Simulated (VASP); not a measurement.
# Ru9CO in VASP: single point with RPBE

Aim: the single point of Ru9CO with RPBE.

All numbers are computed with VASP 6.6.1; they aren't measurements. Logs are shortened: lines on timing, memory, paths and dates and some standing lists are left out, and cuts for length are marked.

**1. The cell of the first run**

The cell holds a slab with vacuum, 11 atoms: a = 4.734 Å, b = 4.734 Å, c = 24.467 Å, α = 90.00°, β = 90.00°, γ = 120.00°.

**2. Single point, RPBE**

Input file INCAR:

```
SYSTEM = Ru9CO
ALGO = Normal
DIPOL = 0.5 0.5 0.465
EDIFF = 1E-6
ENCUT = 520
GGA = RP
GGA_COMPAT = .FALSE.
IDIPOL = 3
ISIF = 2
ISMEAR = 0
LASPH = .TRUE.
LCHARG = .FALSE.
LDIPOL = .TRUE.
LREAL = .FALSE.
LWAVE = .FALSE.
NBANDS = 88
NELM = 120
NELMDL = -8
PREC = Accurate
SIGMA = 0.1
```

Input file KPOINTS:

```
k-points
0
G
  6 6 1
  0 0 0
```

Input file POSCAR:

```
Ru9CO
1.0
    4.7342022823      0.0000000000      0.0000000000
   -2.3671011412      4.0999394431      0.0000000000
    0.0000000000      0.0000000000     24.4665232772
Ru C O
9 1 1
Direct
    0.3333333333      0.3333333333      0.3474134802
    0.6666666667      0.0000000000      0.3474134802
    0.0000000000      0.6666666667      0.3474134802
    0.6666666667      0.6672147938      0.4331632584
   -0.0011569777      0.3334269518      0.4313041091
    0.3344903111      0.0012505962      0.4313041091
    0.3386543918      0.3387084845      0.5194689535
    0.6666666667      0.0003056538      0.5173467478
   -0.0053210585      0.6667207594      0.5194689535
    0.6666666667      0.5108193378      0.5844473971
    0.6666666667      0.5180930425      0.6327546143
```

Potentials or basis: VASP PAW PBE potentials, release 64 (Ru_sv, C, O).

Started as:

```console
$ cat potpaw_PBE.64/Ru_sv/POTCAR potpaw_PBE.64/C/POTCAR potpaw_PBE.64/O/POTCAR > POTCAR
$ mpirun -np 1 vasp_std > vasp.out
```

OUTCAR:

```text
SYSTEM = Ru9CO
   EDIFF = 1E-6
   ENCUT = 520
   GGA = RP
   ISIF = 2
   ISMEAR = 0
   LASPH = .TRUE.
   LREAL = .FALSE.
   NELM = 120
   NELMDL = -8
   PREC = Accurate

 ion  position               nearest neighbor table
   1  0.333  0.333  0.347-   6 2.59   5 2.59   4 2.63   2 2.73   3 2.73   3 2.73   2 2.73   3 2.73
                             2 2.73
   2  0.667  0.000  0.347-   5 2.59   6 2.59   4 2.62   1 2.73   3 2.73   3 2.73   1 2.73   3 2.73
                             1 2.73
   3  0.000  0.667  0.347-   5 2.59   6 2.59   4 2.63   1 2.73   2 2.73   2 2.73   1 2.73   2 2.73
                             1 2.73
   4  0.667  0.667  0.433-   8 2.59   9 2.62   7 2.62   2 2.62   3 2.63   1 2.63   6 2.73   5 2.73
                             5 2.73   6 2.73   6 2.74   5 2.74
   5  0.999  0.333  0.431-   3 2.59   2 2.59   1 2.59   8 2.63   9 2.68   7 2.68   6 2.72   4 2.73
                             4 2.73   6 2.74   6 2.74   4 2.74
   6  0.334  0.001  0.431-   1 2.59   2 2.59   3 2.59   8 2.63   7 2.68   9 2.68   5 2.72   4 2.73
                             4 2.73   5 2.74   5 2.74   4 2.74
   7  0.339  0.339  0.519-  10 2.08   4 2.62   6 2.68   5 2.68   9 2.69   8 2.71   8 2.73   9 2.76
                             9 2.76   8 2.76
   8  0.667  0.000  0.517-   4 2.59   5 2.63   6 2.63   9 2.71   7 2.71   9 2.73   7 2.73   7 2.76
                             9 2.76
   9  0.995  0.667  0.519-  10 2.08   4 2.62   5 2.68   6 2.68   7 2.69   8 2.71   8 2.73   7 2.76
                             7 2.76   8 2.76
  10  0.667  0.511  0.584-  11 1.18   9 2.08   7 2.08
  11  0.667  0.518  0.633-  10 1.18

  LATTYP: Found a hexagonal cell.
 ALAT       =     4.7342022823
 C/A-ratio  =     5.1680350391

  Lattice vectors:

 A1 = (   4.7342022823,   0.0000000000,   0.0000000000)
 A2 = (  -2.3671011412,   4.0999394431,   0.0000000000)
 A3 = (   0.0000000000,   0.0000000000,  24.4665232772)

Analysis of symmetry for initial positions (statically):
=====================================================================
 Subroutine PRICEL returns:
 Original cell was already a primitive cell.

 Routine SETGRP: Setting up the symmetry group for a
 hexagonal supercell.

 Subroutine GETGRP returns: Found  2 space group operations
 (whereof  1 operations were pure point group operations)
 out of a pool of 24 trial point group operations.

The static configuration has the point symmetry C_1 .
 The point group associated with its full space group is C_1h.

Analysis of symmetry for dynamics (positions and initial velocities):
=====================================================================
 Subroutine PRICEL returns:
 Original cell was already a primitive cell.

 Routine SETGRP: Setting up the symmetry group for a
 hexagonal supercell.

 Subroutine GETGRP returns: Found  2 space group operations
 (whereof  1 operations were pure point group operations)
 out of a pool of 24 trial point group operations.

The dynamic configuration has the point symmetry C_1 .
 The point group associated with its full space group is C_1h.

 Subroutine INISYM returns: Found  2 space group operations
 (whereof  1 operations are pure point group operations),
 and found     1 'primitive' translations

----------------------------------------------------------------------------------------

                                     Primitive cell

  volume of cell :     474.8938

  direct lattice vectors                    reciprocal lattice vectors
     4.734202282  0.000000000  0.000000000     0.211228828  0.121953021  0.000000000
    -2.367101141  4.099939443  0.000000000     0.000000000  0.243906042  0.000000000
     0.000000000  0.000000000 24.466523277     0.000000000  0.000000000  0.040872174

  length of vectors
     4.734202282  4.734202282 24.466523277     0.243906042  0.243906042  0.040872174

  position of ions in fractional coordinates (direct lattice)
     0.333333333  0.333333333  0.347413480
     0.666666667  0.000000000  0.347413480
     0.000000000  0.666666667  0.347413480
     0.666666667  0.667214794  0.433163258
     0.998843022  0.333426952  0.431304109
     0.334490311  0.001250596  0.431304109
     0.338654392  0.338708485  0.519468954
     0.666666667  0.000305654  0.517346748
     0.994678941  0.666720759  0.519468954
     0.666666667  0.510819338  0.584447397
     0.666666667  0.518093042  0.632754614

  ion indices of the primitive-cell ions
   primitive index   ion index
[... 35 lines left out ...]

 Found     13 irreducible k-points:

 Following reciprocal coordinates:
            Coordinates               Weight
  0.000000  0.000000  0.000000      1.000000
  0.166667  0.000000  0.000000      2.000000
  0.000000  0.166667  0.000000      4.000000
  0.333333  0.000000  0.000000      2.000000
  0.000000  0.333333  0.000000      4.000000
  0.500000  0.000000  0.000000      1.000000
  0.000000  0.500000  0.000000      2.000000
  0.166667  0.166667  0.000000      4.000000
 -0.166667  0.333333  0.000000      2.000000
  0.333333  0.166667  0.000000      4.000000
 -0.166667  0.500000  0.000000      4.000000
  0.500000  0.333333  0.000000      4.000000
  0.333333  0.333333  0.000000      2.000000
   k-points           NKPTS =     13   k-points in BZ     NKDIM =     13   number of bands    NBANDS=     88
   number of dos      NEDOS =    301   number of ions     NIONS =     11
   total plane-waves  NPLWV = 248832
   dimension x,y,z NGX =    36 NGY =   36 NGZ =  192
   dimension x,y,z NGXF=    72 NGYF=   72 NGZF=  384
   ions per type =               9   1   1
   NGX,Y,Z   is equivalent  to a cutoff of  12.64, 12.64, 13.05 a.u.
   NGXF,Y,Z  is equivalent  to a cutoff of  25.28, 25.28, 26.09 a.u.
 SYSTEM =  Ru9CO
   PREC   = accura    normal or accurate (medium, high low for compatibility)
   ISTART =      0    job   : 0-new  1-cont  2-samecut
   ICHARG =      2    charge: 1-file 2-atom 10-const
   ISPIN  =      1    spin polarized calculation?
   LNONCOLLINEAR =      F non collinear calculations
   LSORBIT =      F    spin-orbit coupling
   LASPH  =      T    aspherical Exc in radial PAW
   ENCUT  =  520.0 eV  38.22 Ry    6.18 a.u.   8.80  8.80 45.49*2*pi/ulx,y,z
   NELM   =    120;   NELMIN=  2; NELMDL= -8     # of ELM steps
   EDIFF  = 0.1E-05   stopping-criterion for ELM
   LREAL  =      F    real-space projection
   EDIFFG = 0.1E-04   stopping-criterion for IOM
   NSW    =      0    number of steps for IOM
   IBRION =     -1    ionic relax: 0-MD 1-quasi-New 2-CG
   NFREE  =      0    steps in history (QN), initial steepest desc. (CG)
   ISIF   =      2    stress and relaxation
   ISYM   =      2    0-nonsym 1-usesym 2-fastsym
   POTIM  = 0.5000    time-step for ionic-motion
   TEBEG  =    0.0;   TEEND  =   0.0 temperature during run
   PSTRESS=    0.0 pullay stress
   NELECT =     154.0000    total number of electrons
   NUPDOWN=      -1.0000    fix difference up-down
   EMIN   =  10.00;   EMAX   =-10.00  energy-range for DOS
   EFERMI =   0.00;   METHOD = LEGACY
   ISMEAR =     0;   SIGMA  =   0.10  broadening in eV -4-tet -1-fermi 0-gaus
   EFERMI_NEDOS =   21; number of points for ismear=-14 and -15
   IALGO  =     38    algorithm
   IMIX   =      4    mixing-type and parameters
     AMIX     =   0.40;   BMIX     =  1.00
     AMIX_MAG =   1.60;   BMIX_MAG =  1.00
  volume/ion in A,a.u.               =      43.17       291.34
  Fermi-wavevector in a.u.,A,eV,Ry     =   1.124733  2.125438 17.211711  1.265025
  Thomas-Fermi vector in A             =   2.261407
   LORBIT       =      0    0 simple, 1 ext, 2 COOP (PROOUT), +10 PAW based schemes
   GGA     = RP    functional components
   LHFCALC =     F    Hartree Fock is set to
   AEXX    =    0.0000 exact exchange contribution
   IVDW    =     0    specifies the selected vdW correction
   LEPSILON=     F    determine dielectric tensor
   LRPA    =     F    only Hartree local field effects (RPA)
 non-spin polarized calculation
 Gauss-broadening in eV      SIGMA  =   0.10
  energy-cutoff  :      520.00
  volume of cell :      474.89
 maximum number of plane-waves:     12853
 NGX is ok and might be reduce to    36
   NGX = 17   NGY = 17   NGZ = 91

 dipolmoment           0.000000      0.000000     -0.046719 electrons x Angstroem

 number of electron     153.9999992 magnetization

 dipolmoment           0.000000      0.000000      0.149111 electrons x Angstroem

 Free energy of the ion-electron system (eV)
  ---------------------------------------------------
  ext. energy  EPLUGINS =         0.00000000
  ---------------------------------------------------
  free energy    TOTEN  =       -87.83446427 eV

  energy without entropy =      -87.78728701  energy(sigma->0) =      -87.81087564

 E-fermi :   0.2359     XC(G=0):  -4.8944

 val. band max:        0.2354692194   @ k =   0.0000   0.3333   0.0000
 cond. band min:       0.2401950413   @ k =   0.3333   0.0000   0.0000
 fundamental gap:      0.0047258220
 Fermi energy:         0.2358777393

 k-point     1 :       0.0000    0.0000    0.0000
  band No.  band energies     occupation
      1     -73.1355      2.00000
      2     -72.9899      2.00000
      3     -72.9357      2.00000
      4     -72.5337      2.00000
      5     -72.5212      2.00000
      6     -72.4377      2.00000
[... 1172 lines left out ...]
     87       1.1486      0.00000
     88       1.1919      0.00000

------------------------ aborting loop because EDIFF is reached ----------------------------------------

 vacuum level on the upper side and lower side of the slab       (xc-potential included)         0.546        -0.817

  FORCE on cell =-STRESS in cart. coord.  units (eV):
  Direction    XX          YY          ZZ          XY          YZ          ZX
  --------------------------------------------------------------------------------------
  -------------------------------------------------------------------------------------
  Total       -6.3466866     -5.8810611      0.1145714     -0.4032435     -0.0002579      0.0001464
  in kB      -21.4121918    -19.8412836      0.3865362     -1.3604464     -0.0008701      0.0004938
  external PRESSURE =     -13.6223131 kB  Pullay stress =       0.0000000 kB

 VOLUME and BASIS-vectors are now :
 -----------------------------------------------------------------------------
  energy-cutoff  :      520.00
  volume of cell :      474.89
      direct lattice vectors                 reciprocal lattice vectors
     4.734202282  0.000000000  0.000000000     0.211228828  0.121953021  0.000000000
    -2.367101141  4.099939443  0.000000000     0.000000000  0.243906042  0.000000000
     0.000000000  0.000000000 24.466523277     0.000000000  0.000000000  0.040872174

 POSITION                                       TOTAL-FORCE (eV/Angst)
 -----------------------------------------------------------------------------------
      0.78903      1.36665      8.50000        -0.106206     -0.009940      0.026318
      3.15613      0.00000      8.50000         0.043949     -0.076122     -0.008237
     -1.57807      2.73329      8.50000         0.061711      0.087007      0.026318
      1.57677      2.73554     10.59800        -0.000779      0.001349      0.005580
      3.93947      1.36703     10.55251        -0.002782      0.000685     -0.003068
      1.58058      0.00513     10.55251         0.000798      0.002752     -0.003068
      0.80150      1.38868     12.70960         0.016946      0.005599     -0.004272
      3.15541      0.00125     12.65768        -0.001430      0.002477     -0.011621
      3.13082      2.73351     12.70960        -0.013322     -0.011876     -0.004272
      1.94697      2.09433     14.29940         0.010305     -0.017848     -0.695276
      1.92976      2.12415     15.48131        -0.009190      0.015917      0.671598
 -----------------------------------------------------------------------------------
    total drift:                               -0.000013      0.000030     -0.000032

  FREE ENERGIE OF THE ION-ELECTRON SYSTEM (eV)
  ---------------------------------------------------
  free  energy   TOTEN  =       -87.8344642711 eV

  energy  without entropy=      -87.7872870140  energy(sigma->0) =      -87.81087564

 vacuum level on the upper side and lower side of the slab         6.361         4.970
```

It took 51 min on 1 thread of Intel Xeon Platinum 8259CL at 2.50GHz (Skylake/Cascade Lake), shared host; peak memory 0.79 GiB.

What came out:

```
Free energy            : -87.8345 eV
Largest force          : 0.696 eV/Å
Band gap on the k mesh : zero (bands 77 and 78 overlap by 0.40 eV)
```

Forces in eV/Å, atoms in the order of the input:
```
Ru  -0.106 -0.010  0.026
Ru   0.044 -0.076 -0.008
Ru   0.062  0.087  0.026
Ru  -0.001  0.001  0.006
Ru  -0.003  0.001 -0.003
Ru   0.001  0.003 -0.003
Ru   0.017  0.006 -0.004
Ru  -0.001  0.002 -0.012
Ru  -0.013 -0.012 -0.004
C    0.010 -0.018 -0.695
O   -0.009  0.016  0.672
```

Levels at points of the mesh, in eV from the Fermi level:
| k point | band 74 | band 75 | band 76 | band 77 | band 78 | band 79 | band 80 | band 81 |
| --- | --- | --- | --- | --- | --- | --- | --- | --- |
| (0.00, 0.00, 0.00) | -0.96 | -0.74 | -0.69 | -0.21 | 0.29 | 0.47 | 0.49 | 0.54 |
| (0.50, 0.00, 0.00) | -0.39 | -0.27 | 0.04 | 0.29 | 0.36 | 0.42 | 0.50 | 0.52 |
| (0.00, 0.50, 0.00) | -0.43 | -0.14 | 0.06 | 0.19 | 0.36 | 0.39 | 0.41 | 0.60 |

Caveat: the PAW data sets were made with another functional, which shifts forces and pressure a little.
